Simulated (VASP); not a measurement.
# EuSbO3 (Pm-3m) in VASP: notebook

EuSbO3 is run at these levels: LDA+U; tasks: single point.

All numbers are computed with VASP 6.6.1; they aren't measurements. Logs are shortened: lines on timing, memory, paths and dates and some standing lists are left out, and cuts for length are marked.

## Step 1: The cell of the first run

The structure is cubic, space group Pm-3m (No. 221). Conventional cell: a = 4.219 Å, b = 4.219 Å, c = 4.219 Å, α = 90.00°, β = 90.00°, γ = 90.00°. Eu (site symmetry m-3m) has 12 O at 2.98 Å and 8 Sb at 3.65 Å within 3.9 Å. Sb (site symmetry m-3m) has 6 O at 2.11 Å within 2.8 Å. Within 2.8 Å of O (site symmetry 4/mmm) lie 2 Sb at 2.11 Å.

## Step 2: Single point, LDA+U, collinear spin, ferromagnetic start

The input, INCAR:

```
PREC = Accurate ; ENCUT = 520
EDIFF = 1E-6 ; ISMEAR = -1
SIGMA = 0.1 ; LREAL = False
LASPH = True ; NELM = 150
ALGO = Normal ; ISIF = 2
LWAVE = False ; LCHARG = False
ISPIN = 2 ; MAGMOM = 7 0 0 0 0
LORBIT = 11 ; LMAXMIX = 6
LDAU = True ; LDAUTYPE = 2
LDAUL = 3 -1 -1 ; LDAUU = 2 0 0
LDAUJ = 0 0 0 ; LDAUPRINT = 1
GGA = CA ; NBANDS = 32
```

The input, KPOINTS:

```
regular mesh
0
Gamma
  6 6 6
```

The input, POSCAR:

```
EuSbO3
1.0
    4.2186650000      0.0000000000      0.0000000000
    0.0000000000      4.2186650000      0.0000000000
    0.0000000000      0.0000000000      4.2186650000
Eu Sb O
1 1 3
Direct
    0.0000000000      0.0000000000      0.0000000000
    0.5000000000      0.5000000000      0.5000000000
    0.5000000000      0.5000000000      0.0000000000
    0.5000000000      0.0000000000      0.5000000000
    0.0000000000      0.5000000000      0.5000000000
```

Potentials or basis: VASP PAW PBE potentials, release 64 (Eu, Sb, O).

Launch:

```bash
cat potpaw_PBE.64/Eu/POTCAR potpaw_PBE.64/Sb/POTCAR potpaw_PBE.64/O/POTCAR > POTCAR
mpirun -np 1 vasp_std > vasp.out
```

OUTCAR:

```text
PREC = Accurate
   ENCUT = 520
   EDIFF = 1E-6
   ISMEAR = -1
   LREAL = False
   LASPH = True
   NELM = 150
   ISIF = 2
   ISPIN = 2
   LORBIT = 11
   GGA = CA

 ion  position               nearest neighbor table
   1  0.000  0.000  0.000-   2 3.65   2 3.65   2 3.65   2 3.65   2 3.65   2 3.65   2 3.65   2 3.65

   2  0.500  0.500  0.500-   3 2.11   4 2.11   5 2.11   3 2.11   4 2.11   5 2.11   1 3.65   1 3.65
                             1 3.65   1 3.65   1 3.65   1 3.65   1 3.65   1 3.65
   3  0.500  0.500  0.000-   2 2.11   2 2.11
   4  0.500  0.000  0.500-   2 2.11   2 2.11
   5  0.000  0.500  0.500-   2 2.11   2 2.11

  LATTYP: Found a simple cubic cell.
 ALAT       =     4.2186650000

  Lattice vectors:

 A1 = (   4.2186650000,   0.0000000000,   0.0000000000)
 A2 = (   0.0000000000,   4.2186650000,   0.0000000000)
 A3 = (   0.0000000000,   0.0000000000,   4.2186650000)

Analysis of symmetry for initial positions (statically):
=====================================================================
 Subroutine PRICEL returns:
 Original cell was already a primitive cell.

 Routine SETGRP: Setting up the symmetry group for a
 simple cubic supercell.

 Subroutine GETGRP returns: Found 48 space group operations
 (whereof 48 operations were pure point group operations)
 out of a pool of 48 trial point group operations.

The static configuration has the point symmetry O_h .

Analysis of symmetry for dynamics (positions and initial velocities):
=====================================================================
 Subroutine PRICEL returns:
 Original cell was already a primitive cell.

 Routine SETGRP: Setting up the symmetry group for a
 simple cubic supercell.

 Subroutine GETGRP returns: Found 48 space group operations
 (whereof 48 operations were pure point group operations)
 out of a pool of 48 trial point group operations.

The dynamic configuration has the point symmetry O_h .

Analysis of structural, dynamic, and magnetic symmetry:
=====================================================================
 Subroutine PRICEL returns:
 Original cell was already a primitive cell.

 Routine SETGRP: Setting up the symmetry group for a
 simple cubic supercell.

 Subroutine GETGRP returns: Found 48 space group operations
 (whereof 48 operations were pure point group operations)
 out of a pool of 48 trial point group operations.

The overall configuration has the point symmetry O_h .

 Subroutine INISYM returns: Found 48 space group operations
 (whereof 48 operations are pure point group operations),
 and found     1 'primitive' translations

----------------------------------------------------------------------------------------

                                     Primitive cell

  volume of cell :      75.0801

  direct lattice vectors                    reciprocal lattice vectors
     4.218665000  0.000000000  0.000000000     0.237041813  0.000000000  0.000000000
     0.000000000  4.218665000  0.000000000     0.000000000  0.237041813  0.000000000
     0.000000000  0.000000000  4.218665000     0.000000000  0.000000000  0.237041813

  length of vectors
     4.218665000  4.218665000  4.218665000     0.237041813  0.237041813  0.237041813

  position of ions in fractional coordinates (direct lattice)
     0.000000000  0.000000000  0.000000000
     0.500000000  0.500000000  0.500000000
     0.500000000  0.500000000  0.000000000
     0.500000000  0.000000000  0.500000000
     0.000000000  0.500000000  0.500000000

  ion indices of the primitive-cell ions
   primitive index   ion index
[... 93 lines left out ...]
  volume/ion in A,a.u.               =      15.02       101.33
  Fermi-wavevector in a.u.,A,eV,Ry     =   1.327149  2.507949 23.964286  1.761325
  Thomas-Fermi vector in A             =   2.456483
   LORBIT       =     11    0 simple, 1 ext, 2 COOP (PROOUT), +10 PAW based schemes
 LDA+U is selected, type is set to LDAUTYPE =  2
   angular momentum for each species LDAUL =     3   -1   -1
   U (eV)           for each species LDAUU =   2.0  0.0  0.0
   J (eV)           for each species LDAUJ =   0.0  0.0  0.0
   GGA     = CA    functional components
   LHFCALC =     F    Hartree Fock is set to
   AEXX    =    0.0000 exact exchange contribution
   IVDW    =     0    specifies the selected vdW correction
   LEPSILON=     F    determine dielectric tensor
   LRPA    =     F    only Hartree local field effects (RPA)
 spin polarized calculation
  energy-cutoff  :      520.00
  volume of cell :       75.08
 maximum number of plane-waves:      2048
 NGX is ok and might be reduce to    32
   NGX = 15   NGY = 15   NGZ = 15

atom =   1  type =  1  l = 3

 onsite density matrix

spin component  1

  0.9706 -0.0000 -0.0014  0.0000 -0.0000  0.0000 -0.0000
 -0.0000  0.9615 -0.0000 -0.0000  0.0000  0.0000  0.0000
 -0.0014 -0.0000  0.9713 -0.0000  0.0000  0.0000 -0.0000
  0.0000 -0.0000 -0.0000  0.9696 -0.0000  0.0000  0.0000
 -0.0000  0.0000  0.0000 -0.0000  0.9713 -0.0000  0.0014
  0.0000  0.0000  0.0000  0.0000 -0.0000  0.9724 -0.0000
 -0.0000  0.0000 -0.0000  0.0000  0.0014 -0.0000  0.9706

spin component  2

  0.0015  0.0000 -0.0009 -0.0000  0.0000 -0.0000  0.0000
  0.0000  0.0006  0.0000  0.0000  0.0000 -0.0000 -0.0000
 -0.0009  0.0000  0.0020  0.0000 -0.0000  0.0000 -0.0000
 -0.0000  0.0000  0.0000  0.0007  0.0000  0.0000 -0.0000
  0.0000  0.0000 -0.0000  0.0000  0.0020 -0.0000  0.0009
 -0.0000 -0.0000  0.0000  0.0000 -0.0000  0.0027 -0.0000
  0.0000 -0.0000 -0.0000 -0.0000  0.0009 -0.0000  0.0015

 occupancies and eigenvectors

  o =  0.0006  v =  0.0000  0.0000  0.0000  0.0000  0.0000  0.0000  0.0000  0.0000 -1.0000  0.0000  0.0000  0.0000 -0.0000 -0.0000      0.0000  0.0000  0.0000  0.0000  0.0000  0.0000  0.0000  0.0000  0.0000  0.0000  0.0000  0.0000  0.0000  0.0000
  o =  0.0007  v =  0.0000  0.0000  0.0000  0.0000  0.0000  0.0000  0.0000  0.0001 -0.0000  0.0001  0.0003 -0.6124 -0.0000  0.7906      0.0000  0.0000  0.0000  0.0000  0.0000  0.0000  0.0000  0.0000  0.0000  0.0000  0.0000  0.0000  0.0000  0.0000
  o =  0.0007  v =  0.0000  0.0000  0.0000  0.0000  0.0000  0.0000  0.0000  0.7906  0.0000  0.6124 -0.0001  0.0001  0.0000 -0.0001      0.0000  0.0000  0.0000  0.0000  0.0000  0.0000  0.0000  0.0000  0.0000  0.0000  0.0000  0.0000  0.0000  0.0000
  o =  0.0007  v =  0.0000  0.0000  0.0000  0.0000  0.0000  0.0000  0.0000 -0.0001 -0.0000 -0.0001 -1.0000 -0.0002  0.0000  0.0003      0.0000  0.0000  0.0000  0.0000  0.0000  0.0000  0.0000  0.0000  0.0000  0.0000  0.0000  0.0000  0.0000  0.0000
  o =  0.0027  v =  0.0000  0.0000  0.0000  0.0000  0.0000  0.0000  0.0000  0.0003  0.0000 -0.0003 -0.0000 -0.7906 -0.0004 -0.6124      0.0000  0.0000  0.0000  0.0000  0.0000  0.0000  0.0000  0.0000  0.0000  0.0000  0.0000  0.0000  0.0000  0.0000
  o =  0.0027  v =  0.0000  0.0000  0.0000  0.0000  0.0000  0.0000  0.0000 -0.6124 -0.0000  0.7906  0.0000 -0.0003 -0.0003 -0.0003      0.0000  0.0000  0.0000  0.0000  0.0000  0.0000  0.0000  0.0000  0.0000  0.0000  0.0000  0.0000  0.0000  0.0000
  o =  0.0027  v =  0.0000  0.0000  0.0000  0.0000  0.0000  0.0000  0.0000 -0.0002 -0.0000  0.0002  0.0000 -0.0003  1.0000 -0.0003      0.0000  0.0000  0.0000  0.0000  0.0000  0.0000  0.0000  0.0000  0.0000  0.0000  0.0000  0.0000  0.0000  0.0000
  o =  0.9615  v = -0.0000  1.0000 -0.0000 -0.0000 -0.0000 -0.0000  0.0000  0.0000  0.0000  0.0000  0.0000  0.0000  0.0000  0.0000      0.0000  0.0000  0.0000  0.0000  0.0000  0.0000  0.0000  0.0000  0.0000  0.0000  0.0000  0.0000  0.0000  0.0000
  o =  0.9696  v = -0.0002 -0.0000 -0.0002 -0.9317 -0.2225  0.0000  0.2872  0.0000  0.0000  0.0000  0.0000  0.0000  0.0000  0.0000      0.0000  0.0000  0.0000  0.0000  0.0000  0.0000  0.0000  0.0000  0.0000  0.0000  0.0000  0.0000  0.0000  0.0000
  o =  0.9696  v =  0.0001 -0.0000  0.0001  0.3633 -0.5705 -0.0000  0.7365  0.0000  0.0000  0.0000  0.0000  0.0000  0.0000  0.0000      0.0000  0.0000  0.0000  0.0000  0.0000  0.0000  0.0000  0.0000  0.0000  0.0000  0.0000  0.0000  0.0000  0.0000
  o =  0.9696  v = -0.7906 -0.0000 -0.6124  0.0003  0.0000 -0.0000 -0.0000  0.0000  0.0000  0.0000  0.0000  0.0000  0.0000  0.0000      0.0000  0.0000  0.0000  0.0000  0.0000  0.0000  0.0000  0.0000  0.0000  0.0000  0.0000  0.0000  0.0000  0.0000
  o =  0.9724  v = -0.0000  0.0000  0.0000  0.0000 -0.0163  0.9998 -0.0126  0.0000  0.0000  0.0000  0.0000  0.0000  0.0000  0.0000      0.0000  0.0000  0.0000  0.0000  0.0000  0.0000  0.0000  0.0000  0.0000  0.0000  0.0000  0.0000  0.0000  0.0000
  o =  0.9724  v = -0.0001 -0.0000  0.0001  0.0000 -0.7904 -0.0207 -0.6122  0.0000  0.0000  0.0000  0.0000  0.0000  0.0000  0.0000      0.0000  0.0000  0.0000  0.0000  0.0000  0.0000  0.0000  0.0000  0.0000  0.0000  0.0000  0.0000  0.0000  0.0000
  o =  0.9724  v =  0.6124 -0.0000 -0.7906  0.0000 -0.0001  0.0000 -0.0001  0.0000  0.0000  0.0000  0.0000  0.0000  0.0000  0.0000      0.0000  0.0000  0.0000  0.0000  0.0000  0.0000  0.0000  0.0000  0.0000  0.0000  0.0000  0.0000  0.0000  0.0000

 number of electron      39.9999985 magnetization       6.9157068

 Free energy of the ion-electron system (eV)
  ---------------------------------------------------
  ext. energy  EPLUGINS =         0.00000000
  ---------------------------------------------------
  free energy    TOTEN  =       -42.90786410 eV

  energy without entropy =      -42.84208674  energy(sigma->0) =      -42.87497542

 E-fermi :   5.9962     XC(G=0): -11.1167

 val. band max:        5.9842359743   @ k =   0.5000   0.1667   0.0000
 cond. band min:       6.0012338701   @ k =   0.5000   0.1667   0.0000
 fundamental gap:      0.0169978958
 Fermi energy:         5.9962123307

 spin component 1

 k-point     1 :       0.0000    0.0000    0.0000
  band No.  band energies     occupation
      1     -34.9978      1.00000
      2     -14.4013      1.00000
      3     -13.9675      1.00000
      4     -13.9675      1.00000
      5     -13.9675      1.00000
      6     -12.1573      1.00000
[... 689 lines left out ...]
     31      11.1154      0.00000
     32      11.1154      0.00000
 Fermi energy:         5.9962123307

 spin component 2

 k-point     1 :       0.0000    0.0000    0.0000
  band No.  band energies     occupation
      1     -32.1613      1.00000
      2     -14.4081      1.00000
      3     -12.1810      1.00000
      4     -12.1810      1.00000
      5     -11.8697      1.00000
      6     -11.8697      1.00000
[... 689 lines left out ...]
     31      11.8687      0.00000
     32      11.8687      0.00000

------------------------ aborting loop because EDIFF is reached ----------------------------------------

  FORCE on cell =-STRESS in cart. coord.  units (eV):
  Direction    XX          YY          ZZ          XY          YZ          ZX
  --------------------------------------------------------------------------------------
  -------------------------------------------------------------------------------------
  Total       -3.6676017     -3.6676017     -3.6676017      0.0000000     -0.0000000      0.0000000
  in kB      -78.2650077    -78.2650077    -78.2650077      0.0000000     -0.0000000      0.0000000
  external PRESSURE =     -78.2650077 kB  Pullay stress =       0.0000000 kB

 VOLUME and BASIS-vectors are now :
 -----------------------------------------------------------------------------
  energy-cutoff  :      520.00
  volume of cell :       75.08
      direct lattice vectors                 reciprocal lattice vectors
     4.218665000  0.000000000  0.000000000     0.237041813  0.000000000  0.000000000
     0.000000000  4.218665000  0.000000000     0.000000000  0.237041813  0.000000000
     0.000000000  0.000000000  4.218665000     0.000000000  0.000000000  0.237041813

 POSITION                                       TOTAL-FORCE (eV/Angst)
 -----------------------------------------------------------------------------------
      0.00000      0.00000      0.00000         0.000000      0.000000      0.000000
      2.10933      2.10933      2.10933         0.000000      0.000000      0.000000
      2.10933      2.10933      0.00000         0.000000      0.000000      0.000000
      2.10933      0.00000      2.10933         0.000000      0.000000      0.000000
      0.00000      2.10933      2.10933         0.000000      0.000000      0.000000
 -----------------------------------------------------------------------------------
    total drift:                                0.000000     -0.000000     -0.000000

  FREE ENERGIE OF THE ION-ELECTRON SYSTEM (eV)
  ---------------------------------------------------
  free  energy   TOTEN  =       -42.9078640971 eV

  energy  without entropy=      -42.8420867428  energy(sigma->0) =      -42.87497542

 total charge

# of ion       s       p       d       f       tot
--------------------------------------------------
    1        2.003   5.699   0.165   6.792  14.659
    2        1.202   0.888   0.178   0.000   2.268
    3        1.569   3.384   0.000   0.000   4.953
    4        1.569   3.384   0.000   0.000   4.953
    5        1.569   3.384   0.000   0.000   4.953
--------------------------------------------------
tot          7.912  16.739   0.344   6.792  31.786

 magnetization (x)

# of ion       s       p       d       f       tot
--------------------------------------------------
    1       -0.012  -0.094   0.025   6.771   6.689
    2       -0.005  -0.001   0.000   0.000  -0.005
    3       -0.000  -0.016   0.000   0.000  -0.016
    4       -0.000  -0.016   0.000   0.000  -0.016
    5       -0.000  -0.016   0.000   0.000  -0.016
--------------------------------------------------
tot         -0.017  -0.144   0.025   6.771   6.635
```

Run time: 3.7 min. Hardware: 1 thread of AMD EPYC 7R13, shared host; peak memory 0.19 GiB.

Results:

* Free energy: -42.9079 eV
* Pressure: -7.8 GPa
* Net moment: 6.92 μB per cell
* Site moments: Eu +6.69; Sb -0.01; O -0.02 μB
* Valence electrons inside the program's atomic spheres: Eu 14.66; Sb 2.27; O 4.95

Eigenvalues of the final occupation matrices:
| site | spin | trace | eigenvalues |
| --- | --- | --- | --- |
| site 1 f | 1 | 6.79 | 0.96 0.97 0.97 0.97 0.97 0.97 0.97 |
| site 1 f | 2 | 0.01 | 0.00 0.00 0.00 0.00 0.00 0.00 0.00 |

Caveat: the PAW data sets were made with another functional, which shifts forces and pressure a little; spin-orbit coupling is left out, which moves the levels of the heavy elements; a cell with one magnetic atom can't hold antiferromagnetic order, which such compounds often take. The state reached can hang on the start; a lower one may exist.

[end of part 1 of 2]
